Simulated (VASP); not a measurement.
# GaNi (Pm-3m) in VASP: single point with r2SCAN+U

Aim: the single point of GaNi with r2SCAN+U.

Everything below comes from runs of VASP 6.6.1. Logs are shortened: lines on timing, memory, paths and dates and some standing lists are left out, and cuts for length are marked.

**1. The cell of the first run**

Symmetry: Pm-3m, No. 221, cubic system. Conventional cell: a = 2.979 Å, b = 2.979 Å, c = 2.979 Å, α = 90.00°, β = 90.00°, γ = 90.00°. Within 3.4 Å of Ga (site symmetry m-3m) lie 8 Ni at 2.58 Å and 6 Ga at 2.98 Å. Ni (site symmetry m-3m) has 8 Ga at 2.58 Å and 6 Ni at 2.98 Å within 3.4 Å.

**2. Single point, r2SCAN+U, collinear spin, ferromagnetic start**

File POSCAR:

```
GaNi
1.0
    2.9791604132      0.0000000000      0.0000000000
    0.0000000000      2.9791604132      0.0000000000
    0.0000000000      0.0000000000      2.9791604132
Ga Ni
1 1
Direct
    0.0000000000      0.0000000000      0.0000000000
    0.5000000000      0.5000000000      0.5000000000
```

File INCAR.step1:

```
SYSTEM = GaNi
PREC     = Accurate       ! precision mode
ENCUT    = 520            ! plane-wave cutoff, eV
ISMEAR   = -1             ! smearing method
SIGMA    = 0.05           ! smearing width, eV
LREAL    = .False.        ! projectors in reciprocal space
LASPH    = .True.         ! aspherical terms in the spheres
NELM     = 150            ! most SCF steps
ISPIN    = 2              ! spin polarisation
MAGMOM   = 0 1.5          ! initial moments
LMAXMIX  = 4              ! l up to which the mixer works
LDAU     = .True.         ! DFT+U
LDAUTYPE = 2            
LDAUL    = -1 2           ! shell
LDAUU    = 0 8            ! U, eV
LDAUJ    = 0 0          
NBANDS   = 22             ! bands
GGA      = PE             ! functional
ALGO     = Normal         ! electronic algorithm
EDIFF    = 1E-4           ! SCF threshold, eV
LWAVE    = .True.         ! write WAVECAR
LCHARG   = .False.        ! write CHGCAR
```

File INCAR.step2:

```
SYSTEM = GaNi
PREC     = Accurate       ! precision mode
ENCUT    = 520            ! plane-wave cutoff, eV
EDIFF    = 1E-6           ! SCF threshold, eV
ISMEAR   = -1             ! smearing method
SIGMA    = 0.05           ! smearing width, eV
LREAL    = .False.        ! projectors in reciprocal space
LASPH    = .True.         ! aspherical terms in the spheres
NELM     = 150            ! most SCF steps
ALGO     = Normal         ! electronic algorithm
ISIF     = 2              ! what is computed and relaxed
LWAVE    = .False.        ! write WAVECAR
LCHARG   = .False.        ! write CHGCAR
ISPIN    = 2              ! spin polarisation
MAGMOM   = 0 1.5          ! initial moments
LORBIT   = 11             ! projections on sites
LMAXMIX  = 4              ! l up to which the mixer works
LDAU     = .True.         ! DFT+U
LDAUTYPE = 2            
LDAUL    = -1 2           ! shell
LDAUU    = 0 8            ! U, eV
LDAUJ    = 0 0          
LDAUPRINT= 1            
METAGGA  = R2SCAN         ! meta-GGA
LMIXTAU  = .True.       
NBANDS   = 22             ! bands
ISTART   = 1
```

File KPOINTS:

```
Automatic mesh
0
Gamma
  11 11 11
  0 0 0
```

Potentials or basis: VASP PAW PBE potentials, release 64 (Ga_d, Ni).

On the command line:

```console
$ cat potpaw_PBE.64/Ga_d/POTCAR potpaw_PBE.64/Ni/POTCAR > POTCAR
$ cp INCAR.step1 INCAR
$ mpirun -np 1 vasp_std > vasp.out
$ cp INCAR.step2 INCAR
$ mpirun -np 1 vasp_std > vasp.out
```

OUTCAR:

```text
SYSTEM = GaNi
   PREC = Accurate
   ENCUT = 520
   EDIFF = 1E-6
   ISMEAR = -1
   LREAL = .False.
   LASPH = .True.
   NELM = 150
   ISIF = 2
   ISPIN = 2
   LORBIT = 11
   METAGGA = R2SCAN
   ISTART = 1

 ion  position               nearest neighbor table
   1  0.000  0.000  0.000-   2 2.58   2 2.58   2 2.58   2 2.58   2 2.58   2 2.58   2 2.58   2 2.58

   2  0.500  0.500  0.500-   1 2.58   1 2.58   1 2.58   1 2.58   1 2.58   1 2.58   1 2.58   1 2.58

  LATTYP: Found a simple cubic cell.
 ALAT       =     2.9791604132

  Lattice vectors:

 A1 = (   2.9791604132,   0.0000000000,   0.0000000000)
 A2 = (   0.0000000000,   2.9791604132,   0.0000000000)
 A3 = (   0.0000000000,   0.0000000000,   2.9791604132)

Analysis of symmetry for initial positions (statically):
=====================================================================
 Subroutine PRICEL returns:
 Original cell was already a primitive cell.

 Routine SETGRP: Setting up the symmetry group for a
 simple cubic supercell.

 Subroutine GETGRP returns: Found 48 space group operations
 (whereof 48 operations were pure point group operations)
 out of a pool of 48 trial point group operations.

The static configuration has the point symmetry O_h .

Analysis of symmetry for dynamics (positions and initial velocities):
=====================================================================
 Subroutine PRICEL returns:
 Original cell was already a primitive cell.

 Routine SETGRP: Setting up the symmetry group for a
 simple cubic supercell.

 Subroutine GETGRP returns: Found 48 space group operations
 (whereof 48 operations were pure point group operations)
 out of a pool of 48 trial point group operations.

The dynamic configuration has the point symmetry O_h .

Analysis of structural, dynamic, and magnetic symmetry:
=====================================================================
 Subroutine PRICEL returns:
 Original cell was already a primitive cell.

 Routine SETGRP: Setting up the symmetry group for a
 simple cubic supercell.

 Subroutine GETGRP returns: Found 48 space group operations
 (whereof 48 operations were pure point group operations)
 out of a pool of 48 trial point group operations.

The overall configuration has the point symmetry O_h .

 Subroutine INISYM returns: Found 48 space group operations
 (whereof 48 operations are pure point group operations),
 and found     1 'primitive' translations

----------------------------------------------------------------------------------------

                                     Primitive cell

  volume of cell :      26.4412

  direct lattice vectors                    reciprocal lattice vectors
     2.979160413  0.000000000  0.000000000     0.335665040  0.000000000  0.000000000
     0.000000000  2.979160413  0.000000000     0.000000000  0.335665040  0.000000000
     0.000000000  0.000000000  2.979160413     0.000000000  0.000000000  0.335665040

  length of vectors
     2.979160413  2.979160413  2.979160413     0.335665040  0.335665040  0.335665040

  position of ions in fractional coordinates (direct lattice)
     0.000000000  0.000000000  0.000000000
     0.500000000  0.500000000  0.500000000

  ion indices of the primitive-cell ions
   primitive index   ion index
                 1           1
                 2           2

----------------------------------------------------------------------------------------

 KPOINTS: Automatic mesh

Automatic generation of k-mesh.
 Grid dimensions read from file:
 generate k-points for:   11   11   11
[... 64 lines left out ...]
   EDIFF  = 0.1E-05   stopping-criterion for ELM
   LREAL  =      F    real-space projection
   EDIFFG = 0.1E-04   stopping-criterion for IOM
   NSW    =      0    number of steps for IOM
   IBRION =     -1    ionic relax: 0-MD 1-quasi-New 2-CG
   NFREE  =      0    steps in history (QN), initial steepest desc. (CG)
   ISIF   =      2    stress and relaxation
   ISYM   =      2    0-nonsym 1-usesym 2-fastsym
   POTIM  = 0.5000    time-step for ionic-motion
   TEBEG  =    0.0;   TEEND  =   0.0 temperature during run
   PSTRESS=    0.0 pullay stress
   NELECT =      23.0000    total number of electrons
   NUPDOWN=      -1.0000    fix difference up-down
   EMIN   =  10.00;   EMAX   =-10.00  energy-range for DOS
   EFERMI =   0.00;   METHOD = LEGACY
   ISMEAR =    -1;   SIGMA  =   0.05  broadening in eV -4-tet -1-fermi 0-gaus
   EFERMI_NEDOS =   21; number of points for ismear=-14 and -15
   IALGO  =     38    algorithm
   IMIX   =      4    mixing-type and parameters
     AMIX     =   0.40;   BMIX     =  1.00
     AMIX_MAG =   1.60;   BMIX_MAG =  1.00
  volume/ion in A,a.u.               =      13.22        89.22
  Fermi-wavevector in a.u.,A,eV,Ry     =   1.562753  2.953174 33.228088  2.442196
  Thomas-Fermi vector in A             =   2.665625
   LORBIT       =     11    0 simple, 1 ext, 2 COOP (PROOUT), +10 PAW based schemes
 LDA+U is selected, type is set to LDAUTYPE =  2
   angular momentum for each species LDAUL =    -1    2
   U (eV)           for each species LDAUU =   0.0  8.0
   J (eV)           for each species LDAUJ =   0.0  0.0
   METAGGA = R2SCAN    functional components
   LHFCALC =     F    Hartree Fock is set to
   AEXX    =    0.0000 exact exchange contribution
   IVDW    =     0    specifies the selected vdW correction
   LEPSILON=     F    determine dielectric tensor
   LRPA    =     F    only Hartree local field effects (RPA)
 spin polarized calculation
  energy-cutoff  :      520.00
  volume of cell :       26.44
 maximum number of plane-waves:       739
 NGX is ok and might be reduce to    24
   NGX = 11   NGY = 11   NGZ = 11

 number of electron      22.9999980 magnetization       0.0000038

atom =   2  type =  2  l = 2

 onsite density matrix

spin component  1

  0.8822  0.0000  0.0000  0.0000 -0.0000
  0.0000  0.8822  0.0000  0.0000 -0.0000
  0.0000  0.0000  0.9210 -0.0000  0.0000
  0.0000  0.0000 -0.0000  0.8822  0.0000
 -0.0000 -0.0000  0.0000  0.0000  0.9210

spin component  2

  0.8822  0.0000  0.0000  0.0000 -0.0000
  0.0000  0.8822  0.0000  0.0000 -0.0000
  0.0000  0.0000  0.9210 -0.0000  0.0000
  0.0000  0.0000 -0.0000  0.8822  0.0000
 -0.0000 -0.0000  0.0000  0.0000  0.9210

 occupancies and eigenvectors

  o =  0.8822  v =  1.0000  0.0000  0.0000  0.0000  0.0000  0.0000  0.0000  0.0000  0.0000  0.0000      0.0000  0.0000  0.0000  0.0000  0.0000  0.0000  0.0000  0.0000  0.0000  0.0000
  o =  0.8822  v =  0.0000 -0.5974  0.0000  0.8019  0.0000  0.0000  0.0000  0.0000  0.0000  0.0000      0.0000  0.0000  0.0000  0.0000  0.0000  0.0000  0.0000  0.0000  0.0000  0.0000
  o =  0.8822  v =  0.0000 -0.8019  0.0000 -0.5974 -0.0000  0.0000  0.0000  0.0000  0.0000  0.0000      0.0000  0.0000  0.0000  0.0000  0.0000  0.0000  0.0000  0.0000  0.0000  0.0000
  o =  0.8822  v =  0.0000  0.0000  0.0000  0.0000  0.0000  1.0000  0.0000  0.0000  0.0000  0.0000      0.0000  0.0000  0.0000  0.0000  0.0000  0.0000  0.0000  0.0000  0.0000  0.0000
  o =  0.8822  v =  0.0000  0.0000  0.0000  0.0000  0.0000  0.0000 -0.6052 -0.0000 -0.7960  0.0000      0.0000  0.0000  0.0000  0.0000  0.0000  0.0000  0.0000  0.0000  0.0000  0.0000
  o =  0.8822  v =  0.0000  0.0000  0.0000  0.0000  0.0000  0.0000 -0.7960  0.0000  0.6052  0.0000      0.0000  0.0000  0.0000  0.0000  0.0000  0.0000  0.0000  0.0000  0.0000  0.0000
  o =  0.9210  v =  0.0000  0.0000  0.9201  0.0000 -0.3916  0.0000  0.0000  0.0000  0.0000  0.0000      0.0000  0.0000  0.0000  0.0000  0.0000  0.0000  0.0000  0.0000  0.0000  0.0000
  o =  0.9210  v =  0.0000  0.0000  0.3916 -0.0000  0.9201  0.0000  0.0000  0.0000  0.0000  0.0000      0.0000  0.0000  0.0000  0.0000  0.0000  0.0000  0.0000  0.0000  0.0000  0.0000
  o =  0.9210  v =  0.0000  0.0000  0.0000  0.0000  0.0000  0.0000  0.0000  0.2223 -0.0000  0.9750      0.0000  0.0000  0.0000  0.0000  0.0000  0.0000  0.0000  0.0000  0.0000  0.0000
  o =  0.9210  v =  0.0000  0.0000  0.0000  0.0000  0.0000  0.0000 -0.0000 -0.9750  0.0000  0.2223      0.0000  0.0000  0.0000  0.0000  0.0000  0.0000  0.0000  0.0000  0.0000  0.0000

 number of electron      22.9999980 magnetization      -0.0000005

 Free energy of the ion-electron system (eV)
  ---------------------------------------------------
  ext. energy  EPLUGINS =         0.00000000
  ---------------------------------------------------
  free energy    TOTEN  =       -19.58283568 eV

  energy without entropy =      -19.57809546  energy(sigma->0) =      -19.58046557

 E-fermi :   7.2320     XC(G=0): -13.6346

 val. band max:        7.2031309603   @ k =   0.4545   0.3636   0.3636
 cond. band min:       7.2612621020   @ k =   0.4545   0.4545   0.2727
 fundamental gap:      0.0581311417
 Fermi energy:         7.2320324328

 spin component 1

 k-point     1 :       0.0000    0.0000    0.0000
  band No.  band energies     occupation
      1      -8.1458      1.00000
      2      -8.1458      1.00000
      3      -7.8734      1.00000
      4      -7.8734      1.00000
      5      -7.8734      1.00000
      6      -3.8448      1.00000
[... 1193 lines left out ...]
     21      27.6710      0.00000
     22      29.5892      0.00000

 [... further k-points ...]

------------------------ aborting loop because EDIFF is reached ----------------------------------------

  FORCE on cell =-STRESS in cart. coord.  units (eV):
  Direction    XX          YY          ZZ          XY          YZ          ZX
  --------------------------------------------------------------------------------------
  -------------------------------------------------------------------------------------
  Total       -3.5450005     -3.5450005     -3.5450005     -0.0000000     -0.0000000      0.0000000
  in kB     -214.8054132   -214.8054132   -214.8054132     -0.0000000     -0.0000000      0.0000000
  external PRESSURE =    -214.8054132 kB  Pullay stress =       0.0000000 kB

 VOLUME and BASIS-vectors are now :
 -----------------------------------------------------------------------------
  energy-cutoff  :      520.00
  volume of cell :       26.44
      direct lattice vectors                 reciprocal lattice vectors
     2.979160413  0.000000000  0.000000000     0.335665040  0.000000000  0.000000000
     0.000000000  2.979160413  0.000000000     0.000000000  0.335665040  0.000000000
     0.000000000  0.000000000  2.979160413     0.000000000  0.000000000  0.335665040

 POSITION                                       TOTAL-FORCE (eV/Angst)
 -----------------------------------------------------------------------------------
      0.00000      0.00000      0.00000         0.000000      0.000000      0.000000
      1.48958      1.48958      1.48958         0.000000      0.000000      0.000000
 -----------------------------------------------------------------------------------
    total drift:                                0.000000      0.000000     -0.000000

  FREE ENERGIE OF THE ION-ELECTRON SYSTEM (eV)
  ---------------------------------------------------
  free  energy   TOTEN  =       -19.5828356816 eV

  energy  without entropy=      -19.5780954607  energy(sigma->0) =      -19.58046557

 total charge

# of ion       s       p       d       tot
------------------------------------------
    1        0.813   0.725   9.994  11.533
    2        0.358   0.352   8.938   9.649
--------------------------------------------------
tot          1.172   1.077  18.933  21.181

 magnetization (x)

# of ion       s       p       d       tot
------------------------------------------
    1       -0.000   0.000   0.000   0.000
    2       -0.000   0.000  -0.000  -0.000
--------------------------------------------------
tot         -0.000   0.000  -0.000  -0.000
```

It took 2.1 min on 1 thread of Intel Xeon Platinum 8259CL at 2.50GHz (Skylake/Cascade Lake), shared host; peak memory 0.19 GiB.

What came out:

```yaml
Free_energy: -19.5828 eV
Pressure: -21.5 GPa
Net_moment: 0.00 μB per cell
Valence_electrons_inside_the_program's_atomic_spheres: Ga 11.53; Ni 9.65
```

Levels at points of the mesh, in eV from the Fermi level:
Spin up:
| k point | band 8 | band 9 | band 10 | band 11 | band 12 | band 13 | band 14 | band 15 |
| --- | --- | --- | --- | --- | --- | --- | --- | --- |
| (0.00, 0.00, 0.00) | -3.39 | -1.78 | -1.78 | -1.78 | 5.78 | 5.78 | 5.78 | 10.31 |
Spin down:
```tsv
k point	band 8	band 9	band 10	band 11	band 12	band 13	band 14	band 15
(0.00, 0.00, 0.00)	-3.39	-1.78	-1.78	-1.78	5.78	5.78	5.78	10.31
```

Eigenvalues of the final occupation matrices:
```csv
site,spin,trace,eigenvalues
site 2 d,1,4.49,0.88 0.88 0.88 0.92 0.92
site 2 d,2,4.49,0.88 0.88 0.88 0.92 0.92
```

Caveat: the cell stands under tension; the moments typed at the start vanished in this run; the PAW data sets were made with another functional, which shifts forces and pressure a little; the U is typed as a test and isn't derived for this compound.
